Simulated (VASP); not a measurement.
# AlP: GW quasiparticle gap, part 2 of 2

Wanted: how far GW moves the Kohn-Sham levels of AlP. The cell is of the zinc-blende type, one of the forms listed for this formula. The start is a cell from a database of measured crystal structures.

VASP 6.6.1, plane waves and PAW; the level of theory is named at each step.

So far, quasiparticle gap on the mesh (eV): step 3 (G0W0, functional PBE, start PBE, G0W0 on PBE) 2.28; step 7 (G0W0, functional HSE with 0.08 exact exchange, start HSE with 0.08 exact …) 2.39; step 10 (G0W0, functional HSE with 0.16 exact exchange, start HSE with 0.16 exact …) 2.50; step 13 (G0W0, functional HSE with 0.25 exact exchange, start HSE with 0.25 exact …) 2.61; step 16 (G0W0, functional HSE with 0.33 exact exchange, start HSE with 0.33 exact …) 2.72.

The database entry behind the starting cell differs from later determinations by our own check (0.1 to 0.3 % short, probably kX units), so it need not match the best structure at ambient conditions.

### Step 18. Empty bands, functional HSE with 0.42 exact exchange

INCAR reads:

```
SYSTEM = AlP
PREC = Accurate
ENCUT = 300
ISMEAR = 0
SIGMA = 0.01
LREAL = .FALSE.
LHFCALC = .TRUE.
AEXX = 0.42
GGA = PE
LASPH = .TRUE.
NBANDS = 128
PRECFOCK = Fast
HFSCREEN = 0.2
ALGO = Exact
NELM = 1
LWAVE = .TRUE.
LCHARG = .FALSE.
LOPTICS = .TRUE.
NEDOS = 1000
CSHIFT = 0.1
```

POSCAR reads:

```
AlP
1.0
    0.0000000000      2.7255000000      2.7255000000
    2.7255000000      0.0000000000      2.7255000000
    2.7255000000      2.7255000000      0.0000000000
P Al
1 1
Direct
    0.7500000000      0.7500000000      0.7500000000
    0.0000000000      0.0000000000      0.0000000000
```

KPOINTS reads:

```
Automatic mesh
0
Gamma
6 6 6
0 0 0
```

The projector-augmented-wave data sets are P_GW and Al_GW (PBE family, release 64).

The WAVECAR or CHGCAR of an earlier step is read.

The run is started by

```bash
$ mpirun -np 8 vasp_std
```

Wall time 12 min (8 MPI ranks of AMD EPYC 7R13 (Zen 3), shared host); peak memory 1.7 GiB.

### Step 19. G0W0, functional HSE with 0.42 exact exchange, start HSE with 0.42 exact exchange

This step: G0W0 on HSE with 0.42 exact exchange; plane waves and PAW (P_GW, Al_GW) (VASP 6.6.1).

INCAR reads:

```
SYSTEM = AlP
PREC = Accurate
ENCUT = 300
ISMEAR = 0
SIGMA = 0.01
LREAL = .FALSE.
LHFCALC = .TRUE.
AEXX = 0.42
GGA = PE
LASPH = .TRUE.
NBANDS = 128
PRECFOCK = Fast
HFSCREEN = 0.2
ALGO = EVGW0
NELMGW = 1
ENCUTGW = 120
NOMEGA = 64
NBANDSGW = 16
LWAVE = .FALSE.
LCHARG = .FALSE.
```

POSCAR is that of step 18.

KPOINTS is that of step 18.

The run starts from files that an earlier step left in the folder.

The run is started by

```bash
$ mpirun -np 8 vasp_std
```

Elapsed: 3.5 min, on 8 MPI ranks; peak memory 2.3 GiB; 28 min of CPU time.

GW takes the gap from 2.787 to 2.837 eV. That is +553 meV against G0W0 on PBE. The value holds for 128 bands, ENCUTGW = 120 eV and this mesh, and isn't shown to be converged in them.

### Step 20. Another starting point, functional HSE with 0.50 exact exchange

This step: HSE with 0.50 exact exchange; plane waves and PAW (P_GW, Al_GW) (VASP 6.6.1).

To see how much the result owes to its start, the ground state is made again with HSE with 0.50 exact exchange. EDIFF is tight for accurate orbitals, and a narrow smearing avoids fractional occupations.

INCAR reads:

```
SYSTEM = AlP
PREC = Accurate
ENCUT = 300
EDIFF = 1E-08
NELM = 100
ISMEAR = 0
SIGMA = 0.01
LREAL = .FALSE.
ALGO = Normal
LHFCALC = .TRUE.
AEXX = 0.5
GGA = PE
LASPH = .TRUE.
NBANDS = 10
PRECFOCK = Fast
LORBIT = 11
LWAVE = .TRUE.
LCHARG = .FALSE.
KPAR = 8
HFSCREEN = 0.2
```

POSCAR is that of step 19.

KPOINTS is that of step 19.

The run is started by

```bash
$ mpirun -np 8 vasp_std
```

The job ended after 1.8 min (8 MPI ranks; peak memory 1.6 GiB).

### Step 21. Empty bands, functional HSE with 0.50 exact exchange

INCAR reads:

```
SYSTEM = AlP
PREC = Accurate
ENCUT = 300
ISMEAR = 0
SIGMA = 0.01
LREAL = .FALSE.
LHFCALC = .TRUE.
AEXX = 0.5
GGA = PE
LASPH = .TRUE.
NBANDS = 128
PRECFOCK = Fast
HFSCREEN = 0.2
ALGO = Exact
NELM = 1
LWAVE = .TRUE.
LCHARG = .FALSE.
LOPTICS = .TRUE.
NEDOS = 1000
CSHIFT = 0.1
```

POSCAR is that of step 20.

KPOINTS is that of step 20.

The WAVECAR or CHGCAR of an earlier step is read.

The run is started by

```bash
$ mpirun -np 8 vasp_std
```

It took 15 min on 8 MPI ranks; peak memory 1.7 GiB.

### Step 22. G0W0, functional HSE with 0.50 exact exchange, start HSE with 0.50 exact exchange

This step: G0W0 on HSE with 0.50 exact exchange; plane waves and PAW (P_GW, Al_GW) (VASP 6.6.1).

INCAR reads:

```
SYSTEM = AlP
PREC = Accurate
ENCUT = 300
ISMEAR = 0
SIGMA = 0.01
LREAL = .FALSE.
LHFCALC = .TRUE.
AEXX = 0.5
GGA = PE
LASPH = .TRUE.
NBANDS = 128
PRECFOCK = Fast
HFSCREEN = 0.2
ALGO = EVGW0
NELMGW = 1
ENCUTGW = 120
NOMEGA = 64
NBANDSGW = 16
LWAVE = .FALSE.
LCHARG = .FALSE.
```

POSCAR is that of step 21.

KPOINTS is that of step 21.

The run starts from files that an earlier step left in the folder.

The run is started by

```bash
$ mpirun -np 8 vasp_std
```

Elapsed: 3.6 min, on 8 MPI ranks; peak memory 2.3 GiB; 28 min of CPU time.

GW takes the gap from 3.036 to 2.940 eV. That is +655 meV against G0W0 on PBE. The value holds for 128 bands, ENCUTGW = 120 eV and this mesh, and isn't shown to be converged in them.

### Step 23. Summary

This step: GW series: G0W0 on PBE, G0W0 on HSE with 0.08 exact exchange, G0W0 on HSE with 0.16 exact exchange, G0W0 on HSE with 0.25 exact exchange, G0W0 on HSE with 0.33 exact exchange, G0W0 on HSE with 0.42 exact exchange, G0W0 on HSE with 0.50 exact exchange; plane waves and PAW (VASP 6.6.1).

No new run; the numbers come from the runs before.

G0W0 on a 6x6x6 mesh; cost is wall time times ranks on a shared host, with the step that makes the empty bands but not the self-consistent start. G0W0 series:

```csv
share of exact exchange,gap of the starting hybrid (eV),quasiparticle gap (eV),direct quasiparticle gap (eV),cost (core minutes)
0,1.57,2.285,4.282,27.24
0.08,1.788,2.39,4.413,121.1
0.16,2.014,2.496,4.544,149.2
0.25,2.276,2.615,4.691,118.8
0.33,2.514,2.719,4.819,143.3
0.42,2.787,2.837,4.962,125.3
0.5,3.036,2.94,5.086,147.2
```

### Step 24. Summary of results

```
G0W0 on PBE, 128 bands, ENCUTGW 120 eV, NOMEGA 64, mesh 6×6×6                          : 1.570 → 2.285 eV
G0W0 on HSE with 0.08 exact exchange, 128 bands, ENCUTGW 120 eV, NOMEGA 64, mesh 6×6×6 : 1.788 → 2.390 eV
G0W0 on HSE with 0.16 exact exchange, 128 bands, ENCUTGW 120 eV, NOMEGA 64, mesh 6×6×6 : 2.014 → 2.496 eV
G0W0 on HSE with 0.25 exact exchange, 128 bands, ENCUTGW 120 eV, NOMEGA 64, mesh 6×6×6 : 2.276 → 2.615 eV
G0W0 on HSE with 0.33 exact exchange, 128 bands, ENCUTGW 120 eV, NOMEGA 64, mesh 6×6×6 : 2.514 → 2.719 eV
G0W0 on HSE with 0.42 exact exchange, 128 bands, ENCUTGW 120 eV, NOMEGA 64, mesh 6×6×6 : 2.787 → 2.837 eV
G0W0 on HSE with 0.50 exact exchange, 128 bands, ENCUTGW 120 eV, NOMEGA 64, mesh 6×6×6 : 3.036 → 2.940 eV
```

G0W0 gives a quasiparticle gap of 2.285 eV on the mesh, 0.71 eV over the PBE gap on the same mesh. One-shot gaps: 2.285 eV from PBE, 2.390 eV from HSE with 0.08 exact exchange, 2.496 eV from HSE with 0.16 exact exchange, 2.615 eV from HSE with 0.25 exact exchange, 2.719 eV from HSE with 0.33 exact exchange, 2.837 eV from HSE with 0.42 exact exchange and 2.940 eV from HSE with 0.50 exact exchange. The starting gaps span 1.47 eV and the one-shot gaps 0.65 eV. For each 0.1 of exact exchange the starting gap grows by 0.29 eV and the G0W0 gap by 0.13 eV (straight-line fits). The two lines cross at a share of 0.45, where G0W0 leaves the gap unchanged at these settings; a fuller basis would move that share. All hybrids screen the exact exchange as HSE06 does (HFSCREEN = 0.2) and differ in its share alone. Bands, response cutoff and mesh weren't tested for convergence, and band edges off the mesh aren't seen. Not tabulated here, as repeats of values shown or as unfit to read for their mesh, reference level or band range: eps2 curves (empty bands); eps1 curves and static values (empty bands); gaps (empty bands).

[Lines on the potential files, build, host, timing and source positions are cut from VASP's logs without a mark.]

[Logs are printed without paths, hosts, clocks, repeated set-up lines and the standing remarks that a program may print on its own settings, such as how far it seeks lower states.]

[Hosts, paths, dates, database ids (printed as entryN), source tags and the programs' standing remarks are cut or masked in the printed files.]

[Pressures printed for these runs are not shown converged in the cutoff: they can be off by several GPa and have the wrong sign.]

[In band tables of VASP the shares of atoms and orbitals are scaled to a sum of 1 inside the atoms' spheres.]
